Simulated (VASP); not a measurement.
# Na (Im-3m) in VASP: elastic constants with PBEsol

Aim: the elastic constants of Na with PBEsol.

Program: VASP 6.6.1. These are calculated values, not measurements. Logs are shortened: lines on timing, memory, paths and dates and some standing lists are left out, and cuts for length are marked.

### 1 The cell of the first run

Symmetry: Im-3m, No. 229, cubic system. Conventional cell: a = 4.169 Å, b = 4.169 Å, c = 4.169 Å, α = 90.00°, β = 90.00°, γ = 90.00°. Within 4.7 Å of Na (site symmetry m-3m) lie 14 Na at 3.61 to 4.17 Å.

### 2 Elastic constants, PBEsol

Input file INCAR:

```
SYSTEM = Na
PREC = Accurate
ENCUT = 600
EDIFF = 1E-8
ISMEAR = 0
SIGMA = 0.1
LREAL = .FALSE.
LASPH = .TRUE.
NELM = 100
ALGO = Fast
ISIF = 3
LWAVE = .FALSE.
LCHARG = .FALSE.
GGA = PS
NBANDS = 10
IBRION = 6
NFREE = 2
POTIM = 0.015
NSW = 1
```

Input file KPOINTS:

```
regular mesh
0
G
  12 12 12
  0 0 0
```

Input file POSCAR:

```
Na
1.0
   -2.0843839732      2.0843839732      2.0843839732
    2.0843839732     -2.0843839732      2.0843839732
    2.0843839732      2.0843839732     -2.0843839732
Na
1
Direct
    0.0000000000      0.0000000000      0.0000000000
```

Potentials or basis: VASP PAW PBE potentials, release 64 (Na_pv).

The run is started by

```
> cat potpaw_PBE.64/Na_pv/POTCAR > POTCAR
> mpirun -np 1 vasp_std > vasp.out
```

OUTCAR:

```text
SYSTEM = Na
   PREC = Accurate
   ENCUT = 600
   EDIFF = 1E-8
   ISMEAR = 0
   LREAL = .FALSE.
   LASPH = .TRUE.
   NELM = 100
   ISIF = 3
   GGA = PS
   IBRION = 6
   NFREE = 2
   POTIM = 0.015
   NSW = 1

 ion  position               nearest neighbor table
   1  0.000  0.000  0.000-

  LATTYP: Found a body centered cubic cell.
 ALAT       =     4.1687679464

  Lattice vectors:

 A1 = (  -2.0843839732,   2.0843839732,   2.0843839732)
 A2 = (   2.0843839732,  -2.0843839732,   2.0843839732)
 A3 = (   2.0843839732,   2.0843839732,  -2.0843839732)

Analysis of symmetry for initial positions (statically):
=====================================================================
 Subroutine PRICEL returns:
 Original cell was already a primitive cell.

 Routine SETGRP: Setting up the symmetry group for a
 body centered cubic supercell.

 Subroutine GETGRP returns: Found 48 space group operations
 (whereof 48 operations were pure point group operations)
 out of a pool of 48 trial point group operations.

The static configuration has the point symmetry O_h .

Analysis of symmetry for dynamics (positions and initial velocities):
=====================================================================
 Subroutine PRICEL returns:
 Original cell was already a primitive cell.

 Routine SETGRP: Setting up the symmetry group for a
 body centered cubic supercell.

 Subroutine GETGRP returns: Found 48 space group operations
 (whereof 48 operations were pure point group operations)
 out of a pool of 48 trial point group operations.

The dynamic configuration has the point symmetry O_h .

 Subroutine INISYM returns: Found 48 space group operations
 (whereof 48 operations are pure point group operations),
 and found     1 'primitive' translations

----------------------------------------------------------------------------------------

                                     Primitive cell

  volume of cell :      36.2237

  direct lattice vectors                    reciprocal lattice vectors
    -2.084383973  2.084383973  2.084383973     0.000000000  0.239879027  0.239879027
     2.084383973 -2.084383973  2.084383973     0.239879027  0.000000000  0.239879027
     2.084383973  2.084383973 -2.084383973     0.239879027  0.239879027  0.000000000

  length of vectors
     3.610258944  3.610258944  3.610258944     0.339240174  0.339240174  0.339240174

  position of ions in fractional coordinates (direct lattice)
     0.000000000  0.000000000  0.000000000

  ion indices of the primitive-cell ions
   primitive index   ion index
                 1           1

----------------------------------------------------------------------------------------

 KPOINTS: regular mesh

Automatic generation of k-mesh.
 Grid dimensions read from file:
 generate k-points for:   12   12   12

 Generating k-lattice:

  Cartesian coordinates                     Fractional coordinates (reciprocal lattice)
     0.000000000  0.019989919  0.019989919     0.083333333  0.000000000  0.000000000
     0.019989919  0.000000000  0.019989919     0.000000000  0.083333333  0.000000000
     0.019989919  0.019989919  0.000000000     0.000000000  0.000000000  0.083333333

  Length of vectors
     0.028270014  0.028270014  0.028270014

  Shift w.r.t. Gamma in fractional coordinates (k-lattice)
     0.000000000  0.000000000  0.000000000

 Subroutine IBZKPT returns following result:
 ===========================================

 Found     72 irreducible k-points:

 Following reciprocal coordinates:
            Coordinates               Weight
  0.000000  0.000000  0.000000      1.000000
  0.083333  0.000000  0.000000     12.000000
  0.166667  0.000000  0.000000     12.000000
  0.250000  0.000000  0.000000     12.000000
  0.333333  0.000000  0.000000     12.000000
  0.416667  0.000000  0.000000     12.000000
[... 16 lines left out ...]
  0.333333  0.083333  0.083333     24.000000
  0.416667  0.083333  0.083333     12.000000
 [... further k-points ...]
   k-points           NKPTS =     72   k-points in BZ     NKDIM =     72   number of bands    NBANDS=     10
   number of dos      NEDOS =    301   number of ions     NIONS =      1
   total plane-waves  NPLWV =  27000
   dimension x,y,z NGX =    30 NGY =   30 NGZ =   30
[... 21 lines left out ...]
   ISYM   =      2    0-nonsym 1-usesym 2-fastsym
   POTIM  = 0.0150    time-step for ionic-motion
   TEBEG  =    0.0;   TEEND  =   0.0 temperature during run
   PSTRESS=    0.0 pullay stress
   NELECT =       7.0000    total number of electrons
   NUPDOWN=      -1.0000    fix difference up-down
   EMIN   =  10.00;   EMAX   =-10.00  energy-range for DOS
   EFERMI =   0.00;   METHOD = LEGACY
   ISMEAR =     0;   SIGMA  =   0.10  broadening in eV -4-tet -1-fermi 0-gaus
   EFERMI_NEDOS =   21; number of points for ismear=-14 and -15
   IALGO  =     68    algorithm
   IMIX   =      4    mixing-type and parameters
     AMIX     =   0.40;   BMIX     =  1.00
     AMIX_MAG =   1.60;   BMIX_MAG =  1.00
  volume/ion in A,a.u.               =      36.22       244.45
  Fermi-wavevector in a.u.,A,eV,Ry     =   0.946476  1.788581 12.188338  0.895818
  Thomas-Fermi vector in A             =   2.074478
   LORBIT       =      0    0 simple, 1 ext, 2 COOP (PROOUT), +10 PAW based schemes
   GGA     = PS    functional components
   LHFCALC =     F    Hartree Fock is set to
   AEXX    =    0.0000 exact exchange contribution
   IVDW    =     0    specifies the selected vdW correction
   LEPSILON=     F    determine dielectric tensor
   LRPA    =     F    only Hartree local field effects (RPA)
 finite differences with symmetry
 non-spin polarized calculation
 RMM-DIIS sequential band-by-band and
 Gauss-broadening in eV      SIGMA  =   0.10
  energy-cutoff  :      600.00
  volume of cell :       36.22
 maximum number of plane-waves:      1264
 NGX is ok and might be reduce to    30
   NGX = 15   NGY = 15   NGZ = 15

--------------------------------------- Ionic step        1  -------------------------------------------

 number of electron       6.9999991 magnetization

 Free energy of the ion-electron system (eV)
  ---------------------------------------------------
  ext. energy  EPLUGINS =         0.00000000
  ---------------------------------------------------
  free energy    TOTEN  =        -1.39846372 eV

  energy without entropy =       -1.39476890  energy(sigma->0) =       -1.39661631

------------------------ aborting loop because EDIFF is reached ----------------------------------------

  FORCE on cell =-STRESS in cart. coord.  units (eV):
  Direction    XX          YY          ZZ          XY          YZ          ZX
  --------------------------------------------------------------------------------------
  -------------------------------------------------------------------------------------
  Total        0.0021875      0.0021875      0.0021875     -0.0000000     -0.0000000      0.0000000
  in kB        0.0967522      0.0967522      0.0967522     -0.0000000     -0.0000000      0.0000000
  external PRESSURE =       0.0967522 kB  Pullay stress =       0.0000000 kB
[... 86 lines left out ...]
  FREE ENERGIE OF THE ION-ELECTRON SYSTEM (eV)
  ---------------------------------------------------
  free  energy   TOTEN  =        -1.3983287194 eV

  energy  without entropy=       -1.3948315040  energy(sigma->0) =       -1.39658011

[... ionic steps 4 to 12 ...]

--------------------------------------- Ionic step       13  -------------------------------------------

 number of electron       6.9999992 magnetization

------------------------ aborting loop because EDIFF is reached ----------------------------------------
[... 65 lines left out ...]
--------------------------------------- Ionic step       15  -------------------------------------------

 number of electron       6.9999997 magnetization

 Free energy of the ion-electron system (eV)
  ---------------------------------------------------
  ext. energy  EPLUGINS =         0.00000000
  ---------------------------------------------------
  free energy    TOTEN  =        -1.39847209 eV

  energy without entropy =       -1.39477726  energy(sigma->0) =       -1.39662468

 E-fermi :   0.3328     XC(G=0):  -6.5624

 val. band max:        0.2978059717   @ k =  -0.3333   0.4167   0.1667
 cond. band min:       0.4106812368   @ k =   0.3333   0.1667   0.0000
 fundamental gap:      0.1128752651
 Fermi energy:         0.3327695393

 k-point     1 :       0.0000    0.0000    0.0000
  band No.  band energies     occupation
      1     -24.3955      2.00000
      2     -24.3955      2.00000
      3     -24.3955      2.00000
      4      -2.9551      2.00000
      5      12.2548      0.00000
      6      12.2549      0.00000
      7      12.2549      0.00000
      8      13.2732      0.00000
      9      13.2735      0.00000
     10      13.8253      0.00000
[... 287 lines left out ...]
 k-point    24 :       0.4167    0.0833    0.0833
  band No.  band energies     occupation
      1     -24.4319      2.00000
      2     -24.4101      2.00000
      3     -24.3979      2.00000
      4       1.3447      0.00000
      5       1.8572      0.00000
      6       6.6647      0.00000
      7       7.8425      0.00000
      8      12.2382      0.00000
      9      13.0807      0.00000
     10      16.9739      0.00000

 [... further k-points ...]
[... 5 lines left out ...]
  --------------------------------------------------------------------------------------
  -------------------------------------------------------------------------------------
  Total        0.0028256      0.0028256      0.0028256      0.0000000      0.0000000     -0.0000000
  in kB        0.1249767      0.1249767      0.1249767      0.0000000      0.0000000     -0.0000000
  external PRESSURE =       0.1249767 kB  Pullay stress =       0.0000000 kB
[... 16 lines left out ...]
  FREE ENERGIE OF THE ION-ELECTRON SYSTEM (eV)
  ---------------------------------------------------
  free  energy   TOTEN  =        -1.3984720875 eV

  energy  without entropy=       -1.3947772645  energy(sigma->0) =       -1.39662468

 INTERNAL STRAIN TENSORS FROM STRAINED CELLS
 ============================================

 INTERNAL STRAIN TENSOR FOR ION    1 for displacements in x,y,z  (eV/Angst):
          X           Y           Z          XY          YZ          ZX
  --------------------------------------------------------------------------------
  x     0.00000     0.00000     0.00000     0.00000     0.00000     0.00000
  y    -0.00000    -0.00000     0.00000     0.00000     0.00000     0.00000
  z     0.00000    -0.00000    -0.00000    -0.00000     0.00000     0.00000

 INTERNAL STRAIN TENSORS FROM DISPLACED ATOMS
 ============================================

 INTERNAL STRAIN TENSOR FOR ION    1 for displacements in x,y,z  (eV/Angst):
          X           Y           Z          XY          YZ          ZX
  --------------------------------------------------------------------------------
  x     0.00000     0.00000     0.00000     0.00000     0.00000     0.00000
  y     0.00000     0.00000     0.00000     0.00000     0.00000     0.00000
  z     0.00000     0.00000     0.00000     0.00000     0.00000     0.00000

 Eigenvectors and eigenvalues of the dynamical matrix
 ----------------------------------------------------

   1 f/i=    0.000000 THz     0.000000 2PiTHz    0.000000 cm-1     0.000000 meV
             X         Y         Z           dx          dy          dz
      0.000000  0.000000  0.000000     1.000000    0.000000    0.000000

   2 f/i=    0.000000 THz     0.000000 2PiTHz    0.000000 cm-1     0.000000 meV
             X         Y         Z           dx          dy          dz
      0.000000  0.000000  0.000000     0.000000    1.000000    0.000000

   3 f/i=    0.000000 THz     0.000000 2PiTHz    0.000000 cm-1     0.000000 meV
             X         Y         Z           dx          dy          dz
      0.000000  0.000000  0.000000     0.000000    0.000000    1.000000

--------------------------------------------------------------------------------------------------------

 ELASTIC MODULI CONTR FROM IONIC RELAXATION (kBar)
 Direction    XX          YY          ZZ          XY          YZ          ZX
 --------------------------------------------------------------------------------
 XX           0.0000      0.0000      0.0000      0.0000      0.0000      0.0000
 YY           0.0000      0.0000      0.0000      0.0000      0.0000      0.0000
 ZZ           0.0000      0.0000      0.0000      0.0000      0.0000      0.0000
 XY           0.0000      0.0000      0.0000      0.0000      0.0000      0.0000
 YZ           0.0000      0.0000      0.0000      0.0000      0.0000      0.0000
 ZX           0.0000      0.0000      0.0000      0.0000      0.0000      0.0000
 --------------------------------------------------------------------------------

 TOTAL ELASTIC MODULI (kBar)
 Direction    XX          YY          ZZ          XY          YZ          ZX
 --------------------------------------------------------------------------------
 XX          34.7817     84.6690     84.6690     -0.0000     -0.0000     -0.0000
 YY          84.6690     34.7817     84.6690     -0.0000     -0.0000      0.0000
 ZZ          84.6690     84.6690     34.7817     -0.0000     -0.0000      0.0000
 XY          -0.0000     -0.0000     -0.0000     36.5303      0.0000      0.0000
 YZ          -0.0000     -0.0000     -0.0000      0.0000     36.5303      0.0000
 ZX          -0.0000      0.0000      0.0000      0.0000      0.0000     36.5303
 --------------------------------------------------------------------------------
```

Run time: 8.5 min. Hardware: 1 thread of Intel Xeon 6975P-C (Granite Rapids), shared host; peak memory 0.43 GiB.

Results:

- Elastic constants C11, C12, C44: 3, 8, 4 GPa
- Voigt bulk modulus: 7 GPa

Elastic tensor in Voigt notation (GPa, in the Cartesian axes of the cell as first typed):
```
3 8 8 0 0 0
8 3 8 0 0 0
8 8 3 0 0 0
0 0 0 4 0 0
0 0 0 0 4 0
0 0 0 0 0 4
```

Clamped-ion elastic tensor (GPa):
```
3 8 8 0 0 0
8 3 8 0 0 0
8 8 3 0 0 0
0 0 0 4 0 0
0 0 0 0 4 0
0 0 0 0 0 4
```

Caveat: the elastic tensor has a negative eigenvalue, so either the cell is unstable as it stands or the mesh is too thin; the PAW data sets were made with another functional, which shifts forces and pressure a little.
